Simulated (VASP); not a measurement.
# ZrGe2S in VASP: a series of runs, part 2 of 3

VASP 6.6.1.

**4. Density of states, LDA+U**

Contents of POSCAR:

```
ZrGe2S
1.0
    3.6260000000      0.0000000000      0.0000000000
    0.0000000000      3.6260000000      0.0000000000
    0.0000000000      0.0000000000     23.0190000000
Ge Zr S
4 2 2
Direct
    0.0000000000      0.0000000000      0.3258178027
    0.5000000000      0.5000000000      0.3258178027
    0.0000000000      0.0000000000      0.6741821973
    0.5000000000      0.5000000000      0.6741821973
    0.0000000000      0.5000000000      0.4219663756
    0.5000000000      0.0000000000      0.5780336244
    0.5000000000      0.0000000000      0.4574995439
    0.0000000000      0.5000000000      0.5425004561
```

Contents of INCAR.step1:

```
SYSTEM = ZrGe2S
ALGO     = Normal         ! electronic algorithm
DIPOL    = 0.5 0.5 0.500
EDIFF    = 1E-7           ! SCF threshold, eV
ENCUT    = 520            ! plane-wave cutoff, eV
GGA      = CA             ! functional
IDIPOL   = 3            
ISIF     = 2              ! what is computed and relaxed
ISMEAR   = -1             ! smearing method
LASPH    = .TRUE.         ! aspherical terms in the spheres
LCHARG   = .TRUE.         ! write CHGCAR
LDAU     = .TRUE.         ! DFT+U
LDAUJ    = 0 0 0        
LDAUL    = -1 2 -1        ! shell
LDAUPRINT= 1            
LDAUTYPE = 2            
LDAUU    = 0 2 0          ! U, eV
LDIPOL   = .TRUE.       
LMAXMIX  = 4              ! l up to which the mixer works
LREAL    = .FALSE.        ! projectors in reciprocal space
LWAVE    = .FALSE.        ! write WAVECAR
NBANDS   = 56             ! bands
NELM     = 60             ! most SCF steps
PREC     = Accurate       ! precision mode
SIGMA    = 0.05           ! smearing width, eV
```

Contents of KPOINTS.step1:

```
k-points
0
G
  5 5 1
  0 0 0
```

Contents of INCAR.step2:

```
SYSTEM = ZrGe2S
ALGO     = Normal         ! electronic algorithm
DIPOL    = 0.5 0.5 0.500
EDIFF    = 1E-7           ! SCF threshold, eV
ENCUT    = 520            ! plane-wave cutoff, eV
GGA      = CA             ! functional
ICHARG   = 11             ! starting density
IDIPOL   = 3            
ISIF     = 2              ! what is computed and relaxed
ISMEAR   = 0              ! smearing method
LASPH    = .TRUE.         ! aspherical terms in the spheres
LCHARG   = .FALSE.        ! write CHGCAR
LDAU     = .TRUE.         ! DFT+U
LDAUJ    = 0 0 0        
LDAUL    = -1 2 -1        ! shell
LDAUPRINT= 1            
LDAUTYPE = 2            
LDAUU    = 0 2 0          ! U, eV
LDIPOL   = .TRUE.       
LMAXMIX  = 4              ! l up to which the mixer works
LORBIT   = 11             ! projections on sites
LREAL    = .FALSE.        ! projectors in reciprocal space
LWAVE    = .FALSE.        ! write WAVECAR
NBANDS   = 56             ! bands
NEDOS    = 2001           ! points of the DOS
NELM     = 60             ! most SCF steps
PREC     = Accurate       ! precision mode
SIGMA    = 0.05           ! smearing width, eV
```

Contents of KPOINTS.step2:

```
k-points
0
G
  8 8 1
  0 0 0
```

Potentials or basis: VASP PAW LDA potentials, release 64 (Ge_d, Zr_sv, S).

Launch:

```sh
cat potpaw_LDA.64/Ge_d/POTCAR potpaw_LDA.64/Zr_sv/POTCAR potpaw_LDA.64/S/POTCAR > POTCAR
cp INCAR.step1 INCAR
cp KPOINTS.step1 KPOINTS
mpirun -np 1 vasp_std > vasp.out
cp INCAR.step2 INCAR
cp KPOINTS.step2 KPOINTS
mpirun -np 1 vasp_std > vasp.out
```

OUTCAR:

```text
SYSTEM = ZrGe2S
   EDIFF = 1E-7
   ENCUT = 520
   GGA = CA
   ICHARG = 11
   ISIF = 2
   ISMEAR = 0
   LASPH = .TRUE.
   LORBIT = 11
   LREAL = .FALSE.
   NELM = 60
   PREC = Accurate

 ion  position               nearest neighbor table
   1  0.000  0.000  0.326-   2 2.56   2 2.56   2 2.56   2 2.56   5 2.86   5 2.86
   2  0.500  0.500  0.326-   1 2.56   1 2.56   1 2.56   1 2.56   5 2.86   5 2.86
   3  0.000  0.000  0.674-   4 2.56   4 2.56   4 2.56   4 2.56   6 2.86   6 2.86
   4  0.500  0.500  0.674-   3 2.56   3 2.56   3 2.56   3 2.56   6 2.86   6 2.86
   5  0.000  0.500  0.422-   7 2.69   7 2.69   7 2.69   7 2.69   8 2.77   1 2.86   2 2.86   2 2.86
                             1 2.86
   6  0.500  0.000  0.578-   8 2.69   8 2.69   8 2.69   8 2.69   7 2.77   3 2.86   3 2.86   4 2.86
                             4 2.86
   7  0.500  0.000  0.457-   5 2.69   5 2.69   5 2.69   5 2.69   6 2.77
   8  0.000  0.500  0.543-   6 2.69   6 2.69   6 2.69   6 2.69   5 2.77

  LATTYP: Found a simple tetragonal cell.
 ALAT       =     3.6260000000
 C/A-ratio  =     6.3483177055

  Lattice vectors:

 A1 = (   3.6260000000,   0.0000000000,   0.0000000000)
 A2 = (   0.0000000000,   3.6260000000,   0.0000000000)
 A3 = (   0.0000000000,   0.0000000000,  23.0190000000)

Analysis of symmetry for initial positions (statically):
=====================================================================
 Subroutine PRICEL returns:
 Original cell was already a primitive cell.

 Routine SETGRP: Setting up the symmetry group for a
 simple tetragonal supercell.

 Subroutine GETGRP returns: Found 16 space group operations
 (whereof  8 operations were pure point group operations)
 out of a pool of 16 trial point group operations.

The static configuration has the point symmetry D_2d.
 The point group associated with its full space group is D_4h.

Analysis of symmetry for dynamics (positions and initial velocities):
=====================================================================
 Subroutine PRICEL returns:
 Original cell was already a primitive cell.

 Routine SETGRP: Setting up the symmetry group for a
 simple tetragonal supercell.

 Subroutine GETGRP returns: Found 16 space group operations
 (whereof  8 operations were pure point group operations)
 out of a pool of 16 trial point group operations.

The dynamic configuration has the point symmetry D_2d.
 The point group associated with its full space group is D_4h.

 Subroutine INISYM returns: Found 16 space group operations
 (whereof  8 operations are pure point group operations),
 and found     1 'primitive' translations

----------------------------------------------------------------------------------------

                                     Primitive cell

  volume of cell :     302.6510

  direct lattice vectors                    reciprocal lattice vectors
[... 169 lines left out ...]

  0.1354 -0.0000  0.0000  0.0000  0.0000
 -0.0000  0.1772 -0.0000  0.0000  0.0000
  0.0000 -0.0000  0.1313  0.0000  0.0000
  0.0000  0.0000  0.0000  0.1772 -0.0000
  0.0000  0.0000  0.0000 -0.0000  0.1582

spin component  2

  0.1354 -0.0000  0.0000  0.0000  0.0000
 -0.0000  0.1772 -0.0000  0.0000  0.0000
  0.0000 -0.0000  0.1313  0.0000  0.0000
  0.0000  0.0000  0.0000  0.1772 -0.0000
  0.0000  0.0000  0.0000 -0.0000  0.1582

 occupancies and eigenvectors

  o =  0.1313  v =  0.0000 -0.0000 -1.0000 -0.0000  0.0000  0.0000  0.0000  0.0000  0.0000  0.0000      0.0000  0.0000  0.0000  0.0000  0.0000  0.0000  0.0000  0.0000  0.0000  0.0000
  o =  0.1313  v =  0.0000  0.0000  0.0000  0.0000  0.0000  0.0000 -0.0000 -1.0000 -0.0000  0.0000      0.0000  0.0000  0.0000  0.0000  0.0000  0.0000  0.0000  0.0000  0.0000  0.0000
  o =  0.1354  v =  1.0000  0.0000  0.0000  0.0000  0.0000  0.0000  0.0000  0.0000  0.0000  0.0000      0.0000  0.0000  0.0000  0.0000  0.0000  0.0000  0.0000  0.0000  0.0000  0.0000
  o =  0.1354  v =  0.0000  0.0000  0.0000  0.0000  0.0000  1.0000  0.0000  0.0000  0.0000  0.0000      0.0000  0.0000  0.0000  0.0000  0.0000  0.0000  0.0000  0.0000  0.0000  0.0000
  o =  0.1582  v =  0.0000  0.0000  0.0000  0.0000  0.0000  0.0000  0.0000  0.0000 -0.0000  1.0000      0.0000  0.0000  0.0000  0.0000  0.0000  0.0000  0.0000  0.0000  0.0000  0.0000
  o =  0.1582  v =  0.0000  0.0000  0.0000 -0.0000  1.0000  0.0000  0.0000  0.0000  0.0000  0.0000      0.0000  0.0000  0.0000  0.0000  0.0000  0.0000  0.0000  0.0000  0.0000  0.0000
  o =  0.1772  v =  0.0000  0.4854 -0.0000  0.8743 -0.0000  0.0000  0.0000  0.0000  0.0000  0.0000      0.0000  0.0000  0.0000  0.0000  0.0000  0.0000  0.0000  0.0000  0.0000  0.0000
  o =  0.1772  v =  0.0000  0.0000  0.0000  0.0000  0.0000  0.0000  0.4854 -0.0000  0.8743 -0.0000      0.0000  0.0000  0.0000  0.0000  0.0000  0.0000  0.0000  0.0000  0.0000  0.0000
  o =  0.1772  v =  0.0000  0.0000  0.0000  0.0000  0.0000  0.0000 -0.8743  0.0000  0.4854  0.0000      0.0000  0.0000  0.0000  0.0000  0.0000  0.0000  0.0000  0.0000  0.0000  0.0000
  o =  0.1772  v =  0.0000 -0.8743  0.0000  0.4854  0.0000  0.0000  0.0000  0.0000  0.0000  0.0000      0.0000  0.0000  0.0000  0.0000  0.0000  0.0000  0.0000  0.0000  0.0000  0.0000

 number of electron      92.0000063 magnetization

 dipolmoment           0.000000      0.000000     -0.000000 electrons x Angstroem

 Free energy of the ion-electron system (eV)
  ---------------------------------------------------
  ext. energy  EPLUGINS =         0.00000000
  ---------------------------------------------------
  free energy    TOTEN  =       -51.21169315 eV

  energy without entropy =      -51.20232490  energy(sigma->0) =      -51.20700903

 E-fermi :   0.9106     XC(G=0):  -6.1686

 val. band max:        0.8957103824   @ k =   0.2500   0.1250   0.0000
 cond. band min:       0.9217083109   @ k =   0.2500   0.2500   0.0000
 fundamental gap:      0.0259979285
 Fermi energy:         0.9105963194

 k-point     1 :       0.0000    0.0000    0.0000
  band No.  band energies     occupation
      1     -48.4146      2.00000
      2     -48.4130      2.00000
      3     -26.6569      2.00000
      4     -26.6129      2.00000
      5     -26.5272      2.00000
      6     -26.5272      2.00000
[... 874 lines left out ...]
     55       5.7857      0.00000
     56       5.8321      0.00000

------------------------ aborting loop because EDIFF is reached ----------------------------------------

 vacuum level on the upper side and lower side of the slab       (xc-potential included)        -0.057        -0.057

  FORCE on cell =-STRESS in cart. coord.  units (eV):
  Direction    XX          YY          ZZ          XY          YZ          ZX
  --------------------------------------------------------------------------------------
  -------------------------------------------------------------------------------------
  Total       -3.6489873     -3.6489873      0.1942772      0.0000000      0.0000000      0.0000000
  in kB      -19.3170537    -19.3170537      1.0284673      0.0000000      0.0000000      0.0000000
  external PRESSURE =     -12.5352134 kB  Pullay stress =       0.0000000 kB

 VOLUME and BASIS-vectors are now :
 -----------------------------------------------------------------------------
  energy-cutoff  :      520.00
  volume of cell :      302.65
      direct lattice vectors                 reciprocal lattice vectors
     3.626000000  0.000000000  0.000000000     0.275785990  0.000000000  0.000000000
     0.000000000  3.626000000  0.000000000     0.000000000  0.275785990  0.000000000
     0.000000000  0.000000000 23.019000000     0.000000000  0.000000000  0.043442374

 POSITION                                       TOTAL-FORCE (eV/Angst)
 -----------------------------------------------------------------------------------
      0.00000      0.00000      7.50000        -0.000000     -0.000000     -0.533222
      1.81300      1.81300      7.50000         0.000000     -0.000000     -0.533222
      0.00000      0.00000     15.51900        -0.000000      0.000000      0.533222
      1.81300      1.81300     15.51900        -0.000000      0.000000      0.533222
      0.00000      1.81300      9.71324        -0.000000      0.000000      1.452493
      1.81300      0.00000     13.30576        -0.000000     -0.000000     -1.452493
      1.81300      0.00000     10.53118        -0.000000      0.000000      0.226232
      0.00000      1.81300     12.48782        -0.000000      0.000000     -0.226232
 -----------------------------------------------------------------------------------
    total drift:                                0.000000      0.000000     -0.000000

  FREE ENERGIE OF THE ION-ELECTRON SYSTEM (eV)
  ---------------------------------------------------
  free  energy   TOTEN  =       -51.2116931476 eV

  energy  without entropy=      -51.2023249049  energy(sigma->0) =      -51.20700903

 vacuum level on the upper side and lower side of the slab         6.329         6.329

 total charge

# of ion       s       p       d       tot
------------------------------------------
    1        1.176   1.195  10.028  12.399
    2        1.176   1.195  10.028  12.399
    3        1.176   1.195  10.028  12.399
    4        1.176   1.195  10.028  12.399
    5        2.161   5.991   1.494   9.646
    6        2.161   5.991   1.494   9.646
    7        1.323   2.430   0.000   3.752
    8        1.323   2.430   0.000   3.752
--------------------------------------------------
tot         11.671  21.620  43.101  76.391
```

Wall time 3.7 min (1 thread of AMD EPYC 9R45 (Zen 5), shared host); peak memory 0.36 GiB.

Results:

```
Valence electrons inside the program's atomic spheres : Ge 12.40; Zr 9.65; S 3.75
```

States per cell in windows of 0.5 eV (zero at the Fermi level; states under -8 eV left out):
| from (eV) | total | Zr5_d | Zr6_d | S7_p | S8_p | Ge1_p | Ge2_p |
| --- | --- | --- | --- | --- | --- | --- | --- |
| -8.0 | 0.98 | 0.01 | 0.01 | 0.00 | 0.00 | 0.02 | 0.02 |
| -7.5 | 0.88 | 0.01 | 0.01 | 0.00 | 0.00 | 0.02 | 0.02 |
| -7.0 | 0.27 | 0.00 | 0.00 | 0.00 | 0.00 | 0.00 | 0.00 |
| -6.5 | 0.05 | 0.00 | 0.00 | 0.00 | 0.00 | 0.00 | 0.00 |
| -6.0 | 2.90 | 0.08 | 0.08 | 0.33 | 0.33 | 0.04 | 0.04 |
| -5.5 | 1.30 | 0.05 | 0.05 | 0.20 | 0.20 | 0.01 | 0.01 |
| -5.0 | 1.23 | 0.03 | 0.03 | 0.15 | 0.15 | 0.04 | 0.04 |
| -4.5 | 2.34 | 0.10 | 0.10 | 0.27 | 0.27 | 0.06 | 0.06 |
| -4.0 | 2.35 | 0.14 | 0.14 | 0.35 | 0.35 | 0.05 | 0.05 |
| -3.5 | 2.56 | 0.11 | 0.11 | 0.44 | 0.44 | 0.05 | 0.05 |
| -3.0 | 2.54 | 0.12 | 0.12 | 0.31 | 0.31 | 0.10 | 0.10 |
| -2.5 | 1.57 | 0.07 | 0.07 | 0.09 | 0.09 | 0.12 | 0.12 |
| -2.0 | 1.31 | 0.08 | 0.08 | 0.04 | 0.04 | 0.11 | 0.11 |
| -1.5 | 1.95 | 0.15 | 0.15 | 0.07 | 0.07 | 0.15 | 0.15 |
| -1.0 | 2.19 | 0.16 | 0.16 | 0.09 | 0.09 | 0.14 | 0.14 |
| -0.5 | 3.27 | 0.33 | 0.33 | 0.06 | 0.06 | 0.21 | 0.21 |
| 0.0 | 1.64 | 0.20 | 0.20 | 0.03 | 0.03 | 0.10 | 0.10 |
| 0.5 | 0.94 | 0.10 | 0.10 | 0.01 | 0.01 | 0.05 | 0.05 |
| 1.0 | 1.01 | 0.14 | 0.14 | 0.02 | 0.02 | 0.05 | 0.05 |
| 1.5 | 2.32 | 0.56 | 0.56 | 0.04 | 0.04 | 0.05 | 0.05 |
| 2.0 | 2.58 | 0.62 | 0.62 | 0.04 | 0.04 | 0.06 | 0.06 |
| 2.5 | 3.32 | 0.77 | 0.77 | 0.05 | 0.05 | 0.07 | 0.07 |
| 3.0 | 2.96 | 0.72 | 0.72 | 0.06 | 0.06 | 0.08 | 0.08 |
| 3.5 | 3.09 | 0.76 | 0.76 | 0.11 | 0.11 | 0.06 | 0.06 |
| 4.0 | 1.59 | 0.31 | 0.31 | 0.07 | 0.07 | 0.05 | 0.05 |
| 4.5 | 0.36 | 0.05 | 0.05 | 0.01 | 0.01 | 0.01 | 0.01 |
| 5.0 | 0.20 | 0.04 | 0.04 | 0.01 | 0.01 | 0.00 | 0.00 |
| 5.5 | 0.00 | 0.00 | 0.00 | 0.00 | 0.00 | 0.00 | 0.00 |
| 6.0 | 0.00 | 0.00 | 0.00 | 0.00 | 0.00 | 0.00 | 0.00 |
| 6.5 | 0.00 | 0.00 | 0.00 | 0.00 | 0.00 | 0.00 | 0.00 |

Eigenvalues of the final occupation matrices:
```tsv
site	spin	trace	eigenvalues
site 5 d	1	0.78	0.13 0.14 0.16 0.18 0.18
site 5 d	2	0.78	0.13 0.14 0.16 0.18 0.18
site 6 d	1	0.78	0.13 0.14 0.16 0.18 0.18
site 6 d	2	0.78	0.13 0.14 0.16 0.18 0.18
```

Caveat: U without spin polarisation on a metal has little footing.

(Part 2 of 3 ends here.)
